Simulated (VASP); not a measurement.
# BeAl35N35 (a cell with a defect) in VASP: notebook, part 3 of 3

VASP 6.6.1. The steps go on from the part before.

## 4. Single point, PBE

Input file INCAR:

```
SYSTEM = BeAl35N35
PREC = Accurate
ENCUT = 520
EDIFF = 1E-6
ISMEAR = -1
SIGMA = 0.01
LREAL = Auto
LASPH = .TRUE.
NELM = 120
ALGO = Normal
ISIF = 2
LWAVE = .FALSE.
LCHARG = .FALSE.
GGA = PE
NBANDS = 182
NELECT = 280.0
GGA_COMPAT = .FALSE.
KPAR = 2
NCORE = 2
```

Input file KPOINTS:

```
Automatic mesh
0
Gamma
  2 2 2
  0.5 0.5 0.5
```

Input file POSCAR:

```
BeAl35N35
1.0
    9.3892708692      0.0000000866      0.0000000000
   -4.6946355096      8.1313470524      0.0000000000
    0.0000000000      0.0000000000     10.0348065929
Al N Be
35 35 1
Direct
    0.2239871192      0.1127914937      0.2479534836
    0.0879300569      0.1779189553      0.5142733926
    0.2269349330      0.1114461779      0.7523446467
    0.1071730458      0.2149137109      0.9945793019
    0.2236769334      0.4458171273      0.1888459374
    0.0883446331      0.5783244784      0.5143967888
    0.2290958116      0.4486575344      0.7499849637
    0.1073320317      0.5605585659      0.9945880913
    0.2240038619      0.7793674166      0.2479357469
    0.1130737354      0.8906777835      0.4990357132
    0.2270339355      0.7838932719      0.7524159862
    0.1111466634      0.8897139093      1.0011342670
    0.5550906516      0.1116955244      0.2506736659
    0.4469412118      0.2283822169      0.5013947559
    0.5554449574      0.1118866036      0.7510266386
    0.4466698157      0.2246238262      1.0010720082
    0.5544234742      0.4469931057      0.2540502837
    0.5565523375      0.4454641592      0.7472569038
    0.4549471622      0.5616794383      0.9941329658
    0.5543800830      0.7756212504      0.2539877660
    0.4469581287      0.8870088657      0.5014395890
    0.5565220877      0.7793354997      0.7473127634
    0.4467073227      0.8904500325      1.0011038116
    0.8871171091      0.1109531145      0.2480488793
    0.7743612189      0.2212583108      0.5016841081
    0.8844460732      0.1102643690      0.7527073555
    0.7764160780      0.2223213622      1.0012671223
    0.8872136388      0.4442478990      0.2480588804
    0.7728439454      0.5570669588      0.4993470304
    0.8845428085      0.4422570838      0.7527234946
    0.7772354492      0.5568389823      1.0009850898
    0.8892724363      0.7786650809      0.2492101655
    0.7726922898      0.8837411245      0.4993373345
    0.8899851768      0.7790024437      0.7505618891
    0.7772144511      0.8885576494      1.0009770687
    0.2235209200      0.1139281859      0.4394452466
    0.1096409306      0.2202236758      0.1887062425
    0.2235411699      0.1114300225      0.9407251645
    0.1122701905      0.2244669170      0.6931725100
    0.1097714360      0.5570369300      0.1886848348
    0.2231639518      0.4459665249      0.9484516697
    0.1124264914      0.5557074673      0.6932979647
    0.2236881710      0.7785353281      0.4394881317
    0.1123990924      0.8899990880      0.1915589239
    0.2236266220      0.7809673437      0.9407735799
    0.1128945016      0.8903124449      0.6890594170
    0.5537952601      0.1113347472      0.4413807708
    0.4457105098      0.2250390428      0.1922847282
    0.5554307219      0.1121443513      0.9415378672
    0.4455510644      0.2230659736      0.6906243931
    0.5503609053      0.4521416918      0.4447227552
    0.4479660296      0.5578916129      0.1862155432
    0.5572931760      0.4453695805      0.9376208225
    0.4466167492      0.5572413646      0.6837201329
    0.5503339738      0.7669190671      0.4447948338
    0.4457202260      0.8884140830      0.1922870229
    0.5573161053      0.7807932445      0.9376853352
    0.4456067022      0.8903546489      0.6906878387
    0.8868889002      0.1114900856      0.4398855011
    0.7779047796      0.2227461806      0.1915213040
    0.8869056964      0.1108716421      0.9410288069
    0.7779140125      0.2227585218      0.6909041822
    0.8870331397      0.4438888248      0.4398408758
    0.7769177421      0.5558772855      0.1920269235
    0.8869866796      0.4447310310      0.9410019194
    0.7805420055      0.5571917607      0.6890777350
    0.8912296043      0.7800475412      0.4405767785
    0.7768845945      0.8886069430      0.1919286758
    0.8895561569      0.7791389801      0.9410452257
    0.7804747355      0.8908524550      0.6890591636
    0.4975816590      0.5830054510      0.5182284406
```

Run with:

```sh
$ cat potpaw_PBE.64/Al/POTCAR potpaw_PBE.64/N/POTCAR potpaw_PBE.64/Be/POTCAR > POTCAR
$ mpirun -np 4 vasp_std > vasp.out
```

It took 12 min on 4 MPI ranks of AMD EPYC 9R45 (Zen 5), shared host; peak memory 0.79 GiB.

It converged, with:

```yaml
Free_energy: -537.0697 eV
Largest_force: 0.073 eV/Å
```

Forces in eV/Å, atoms in the order of the input:
```
Al   0.036 -0.024 -0.018
Al  -0.012  0.000 -0.008
Al   0.027 -0.019 -0.028
Al  -0.026  0.017 -0.015
Al   0.038 -0.021 -0.016
Al  -0.031  0.017 -0.034
Al   0.025 -0.019 -0.040
Al  -0.028  0.017 -0.019
Al   0.030 -0.007 -0.018
Al  -0.030  0.013 -0.028
Al   0.025 -0.006 -0.023
Al  -0.029  0.014 -0.020
Al   0.030 -0.022 -0.011
Al  -0.028  0.002 -0.021
Al   0.023 -0.018 -0.020
Al  -0.020  0.013 -0.023
Al   0.032 -0.020 -0.017
Al   0.025 -0.016 -0.024
Al  -0.024  0.017 -0.013
Al   0.027 -0.001 -0.005
Al  -0.016  0.012 -0.022
Al   0.029 -0.008 -0.027
Al  -0.023  0.018 -0.022
Al   0.018 -0.023 -0.011
Al  -0.019  0.005 -0.020
Al   0.017 -0.022 -0.021
Al  -0.031  0.011 -0.022
Al   0.019 -0.021 -0.015
Al  -0.033  0.024 -0.025
Al   0.014 -0.018 -0.022
Al  -0.030  0.020 -0.017
Al   0.020 -0.008 -0.015
Al  -0.023  0.010 -0.010
Al   0.013 -0.012 -0.025
Al  -0.024  0.011 -0.020
N    0.042 -0.031  0.016
N   -0.029  0.049 -0.012
N    0.033 -0.019  0.023
N   -0.024  0.026  0.043
N   -0.036  0.029  0.016
N    0.035 -0.027  0.040
N   -0.023  0.010  0.022
N    0.010 -0.047  0.022
N   -0.037  0.028  0.015
N    0.031 -0.039  0.024
N   -0.031  0.023  0.022
N    0.040 -0.018  0.017
N   -0.049  0.022  0.018
N    0.036 -0.020  0.024
N   -0.037  0.021  0.025
N    0.059 -0.021  0.012
N   -0.057 -0.005 -0.015
N    0.034 -0.023  0.021
N   -0.043  0.009  0.058
N    0.024  0.016 -0.006
N   -0.042  0.018  0.022
N    0.029 -0.034  0.015
N   -0.038  0.019  0.020
N    0.020 -0.009  0.006
N   -0.032  0.032  0.021
N    0.046 -0.007  0.014
N   -0.031  0.030  0.022
N    0.043  0.010  0.029
N   -0.033  0.024  0.019
N    0.051 -0.012  0.024
N   -0.035  0.020  0.020
N    0.060 -0.032  0.012
N   -0.032  0.022  0.033
N    0.042 -0.023  0.026
N   -0.037  0.027  0.030
Be  -0.010 -0.001 -0.005
```

Levels at points of the mesh, in eV from the Fermi level:
```tsv
k point	band 138	band 139	band 140	band 141	band 142	band 143
(0.25, 0.25, 0.25)	-0.46	-0.40	-0.28	2.24	4.57	4.69
```

Caveat: the cell carries a net charge on a neutralising background, which shifts energy and pressure; the cell is charged against a uniform background, so pressure and absolute levels hang on convention.

## 5. Single point, r2SCAN, collinear spin

Input file POSCAR:

```
BeAl35N35
1.0
    9.3892708692      0.0000000866      0.0000000000
   -4.6946355096      8.1313470524      0.0000000000
    0.0000000000      0.0000000000     10.0348065929
Al N Be
35 35 1
Direct
    0.2214497146      0.1146958574      0.2517951762
    0.1050317826      0.2317822356      0.5040544776
    0.2223365403      0.1096682837      0.7514300302
    0.1118922628      0.2247029612      0.9993149322
    0.2242609866      0.4532692928      0.2539258102
    0.1144248956      0.5374325971      0.4948888018
    0.2240337659      0.4439400394      0.7421439842
    0.1108745566      0.5556454179      0.9953648767
    0.2214509983      0.7754688276      0.2514444951
    0.1126474609      0.8899984121      0.4995951411
    0.2226454672      0.7773867593      0.7478666072
    0.1117663306      0.8893129566      1.0014254063
    0.5541070230      0.1107962766      0.2514719907
    0.4431412532      0.2272715255      0.5001737961
    0.5551252650      0.1107736438      0.7492782988
    0.4449381310      0.2235782995      1.0009948230
    0.5536931321      0.4474197954      0.2537013024
    0.5549572170      0.4449986377      0.7462687698
    0.4440455515      0.5555848255      0.9976024609
    0.5527884437      0.7733372488      0.2547986252
    0.4436929885      0.8835008142      0.4994799282
    0.5543762906      0.7757444667      0.7463351637
    0.4444125446      0.8882670598      1.0001313400
    0.8877093599      0.1110016587      0.2499009056
    0.7780965437      0.2219594401      0.4994842052
    0.8881525292      0.1097070806      0.7514672818
    0.7768025145      0.2222519618      0.9997776233
    0.8874815445      0.4445987187      0.2482590457
    0.7789476116      0.5562180786      0.4988294297
    0.8901543176      0.4444531920      0.7476920213
    0.7767321461      0.5553949625      0.9992038773
    0.8888061310      0.7781801273      0.2501373135
    0.7772616666      0.8873580955      0.4996988044
    0.8898561102      0.7779513103      0.7496937091
    0.7762225869      0.8878562154      1.0004105574
    0.2195770443      0.1173598567      0.4421922767
    0.1112881472      0.2263075262      0.1911748333
    0.2225243333      0.1116165053      0.9425777216
    0.1095136028      0.2167479872      0.6956259875
    0.1072789011      0.5565685040      0.1842446211
    0.2229508372      0.4455329268      0.9357788417
    0.1124773557      0.5563287109      0.6895946023
    0.2205471035      0.7731870568      0.4416662013
    0.1123255988      0.8906140692      0.1922829903
    0.2226481678      0.7793767768      0.9393059120
    0.1119826944      0.8886768953      0.6903209730
    0.5525207200      0.1105582686      0.4417353943
    0.4446998144      0.2240337208      0.1921895413
    0.5544074848      0.1111242901      0.9407192752
    0.4442621602      0.2215743377      0.6908171265
    0.5538998713      0.4519269546      0.4438843788
    0.4449014649      0.5557439043      0.1864201845
    0.5550758854      0.4446991018      0.9376851584
    0.4466400334      0.5559806535      0.6810880341
    0.5548841042      0.7701999099      0.4447592347
    0.4447849945      0.8879448871      0.1914501827
    0.5549677363      0.7778631073      0.9378811355
    0.4450618682      0.8889826940      0.6901914194
    0.8832239590      0.1062472240      0.4393220256
    0.7760600226      0.2216360008      0.1898923542
    0.8876501999      0.1109288611      0.9420303263
    0.7775913964      0.2210327099      0.6906365999
    0.8869574080      0.4434008030      0.4378961751
    0.7759724057      0.5556261556      0.1899579612
    0.8872225086      0.4439800045      0.9384208850
    0.7791749687      0.5556871647      0.6896525689
    0.8906115887      0.7787271715      0.4403807691
    0.7762042961      0.8876269497      0.1907781061
    0.8892269552      0.7784286453      0.9407429110
    0.7784951222      0.8882568841      0.6908540299
    0.4879653117      0.5781177106      0.5116861590
```

Input file INCAR.step1:

```
SYSTEM = BeAl35N35
PREC     = Accurate       ! precision mode
ENCUT    = 580            ! plane-wave cutoff, eV
ISMEAR   = -1             ! smearing method
SIGMA    = 0.01           ! smearing width, eV
LREAL    = Auto         
LASPH    = .TRUE.         ! aspherical terms in the spheres
NELM     = 200            ! most SCF steps
ISPIN    = 2              ! spin polarisation
MAGMOM   = 0 0.04 0 0 0.05 0.02 0 0 0 0 0 0 0 0 0 0 0 0 0 0 0 0 0 0 0 0 0 0 0 0 0 0 0 0 0 0 0 0 0.04 0.04 0 0.03 0.02 0 0 0 0 0 0 0 0 0.03 0 0 0.01 0 0 0 0.02 0 0 0 0.01 0 0 0 0 0 0 0 0 ! initial moments
NUPDOWN  = 1.0            ! fixed moment
NELECT   = 283.0        
NBANDS   = 186            ! bands
GGA      = PE             ! functional
ALGO     = Normal         ! electronic algorithm
EDIFF    = 1E-5           ! SCF threshold, eV
LWAVE    = .TRUE.         ! write WAVECAR
LCHARG   = .FALSE.        ! write CHGCAR
GGA_COMPAT= .FALSE.      
NCORE    = 4
```

Input file INCAR.step2:

```
SYSTEM = BeAl35N35
PREC     = Accurate       ! precision mode
ENCUT    = 580            ! plane-wave cutoff, eV
EDIFF    = 1E-6           ! SCF threshold, eV
ISMEAR   = -1             ! smearing method
SIGMA    = 0.01           ! smearing width, eV
LREAL    = Auto         
LASPH    = .TRUE.         ! aspherical terms in the spheres
NELM     = 200            ! most SCF steps
ALGO     = Normal         ! electronic algorithm
ISIF     = 2              ! what is computed and relaxed
LWAVE    = .FALSE.        ! write WAVECAR
LCHARG   = .FALSE.        ! write CHGCAR
ISPIN    = 2              ! spin polarisation
MAGMOM   = 0 0.04 0 0 0.05 0.02 0 0 0 0 0 0 0 0 0 0 0 0 0 0 0 0 0 0 0 0 0 0 0 0 0 0 0 0 0 0 0 0 0.04 0.04 0 0.03 0.02 0 0 0 0 0 0 0 0 0.03 0 0 0.01 0 0 0 0.02 0 0 0 0.01 0 0 0 0 0 0 0 0 ! initial moments
LORBIT   = 11             ! projections on sites
NUPDOWN  = 1.0            ! fixed moment
METAGGA  = R2SCAN         ! meta-GGA
LMIXTAU  = .TRUE.       
NELECT   = 283.0        
NBANDS   = 186            ! bands
ISTART   = 1            
GGA_COMPAT= .FALSE.      
NCORE    = 4
```

Input file KPOINTS:

```
Automatic mesh
0
Gamma
  1 1 1
  0.25 0.25 0.25
```

Run with:

```sh
$ cat potpaw_PBE.64/Al/POTCAR potpaw_PBE.64/N/POTCAR potpaw_PBE.64/Be/POTCAR > POTCAR
$ cp INCAR.step1 INCAR
$ mpirun -np 4 vasp_std > vasp.out
$ cp INCAR.step2 INCAR
$ mpirun -np 4 vasp_std > vasp.out
```

Run time: 29 min. Hardware: 4 MPI ranks of AMD EPYC 9R45 (Zen 5), shared host; peak memory 0.71 GiB.

Results (log left out):

| Item | Value |
| --- | --- |
| Free energy | -665.8540 eV |
| Largest force | 0.233 eV/Å |
| Net moment | 1.00 μB per cell |
| Site moments | Al -0.00, +0.06, +0.00, +0.09, +0.02 (each value once); N -0.00, +0.00, +0.04, +0.03, +0.01 (each value once); Be -0.00 μB |
| Valence electrons inside the program's atomic spheres | Al 0.80, 0.78, 0.81, 0.75, 0.79, 0.82 (each value once); N 3.85, 3.86, 3.88, 3.89, 3.87 (each value once); Be 1.09 |

Forces in eV/Å, atoms in the order of the input:
```
Al   0.016 -0.015  0.015
Al   0.037 -0.148  0.124
Al  -0.003  0.005 -0.011
Al  -0.027  0.028  0.002
Al  -0.061 -0.020 -0.224
Al  -0.110  0.065  0.020
Al  -0.001 -0.037 -0.076
Al  -0.028  0.016  0.041
Al   0.004 -0.030  0.025
Al   0.003  0.011  0.002
Al   0.020 -0.039 -0.001
Al  -0.017  0.019  0.015
Al   0.020 -0.004 -0.004
Al  -0.049  0.008  0.020
Al   0.021 -0.012 -0.002
Al  -0.043  0.009 -0.003
Al   0.031 -0.020 -0.008
Al   0.025 -0.013  0.002
Al  -0.047 -0.003  0.008
Al   0.042 -0.016 -0.057
Al  -0.089  0.033  0.044
Al   0.019 -0.022  0.022
Al  -0.032  0.016 -0.004
Al   0.029  0.006 -0.027
Al  -0.075  0.029 -0.005
Al   0.050 -0.002  0.019
Al  -0.028  0.013 -0.006
Al   0.047 -0.006  0.016
Al   0.002 -0.016 -0.015
Al   0.035  0.007  0.004
Al  -0.019  0.003 -0.006
Al   0.042 -0.017  0.003
Al   0.035 -0.011  0.058
Al   0.033 -0.028 -0.006
Al  -0.028  0.030 -0.006
N    0.061 -0.052 -0.015
N   -0.019 -0.036 -0.028
N    0.047 -0.032 -0.008
N   -0.040 -0.020  0.064
N   -0.071  0.056 -0.054
N    0.056 -0.023  0.026
N   -0.069  0.040  0.071
N    0.043  0.045 -0.031
N   -0.053  0.016 -0.022
N    0.040 -0.028 -0.015
N   -0.041  0.038  0.002
N    0.068 -0.029 -0.018
N   -0.036  0.022 -0.006
N    0.058 -0.023 -0.006
N   -0.044  0.025  0.000
N    0.201 -0.061 -0.053
N   -0.017  0.042  0.028
N    0.040 -0.007  0.025
N   -0.002  0.038  0.201
N   -0.005  0.133 -0.094
N   -0.045  0.006  0.011
N    0.058 -0.028  0.020
N   -0.026  0.018 -0.018
N   -0.007  0.027 -0.058
N   -0.042  0.012 -0.004
N    0.043 -0.029 -0.006
N   -0.031  0.027 -0.019
N    0.002 -0.046  0.003
N   -0.046  0.035 -0.006
N    0.043 -0.022  0.006
N   -0.052  0.023 -0.008
N    0.005 -0.025 -0.018
N   -0.026  0.039  0.001
N    0.037 -0.028 -0.004
N   -0.046  0.013 -0.022
Be   0.062 -0.004  0.076
```

Caveat: the k points lie up to 0.39 Å⁻¹ apart; the cell carries a net charge on a neutralising background, which shifts energy and pressure; the cell is charged against a uniform background, so pressure and absolute levels hang on convention; the PAW data sets were made with another functional, which shifts forces and pressure a little; the total moment is fixed, so each spin has its own Fermi level and the state may be an excited one.
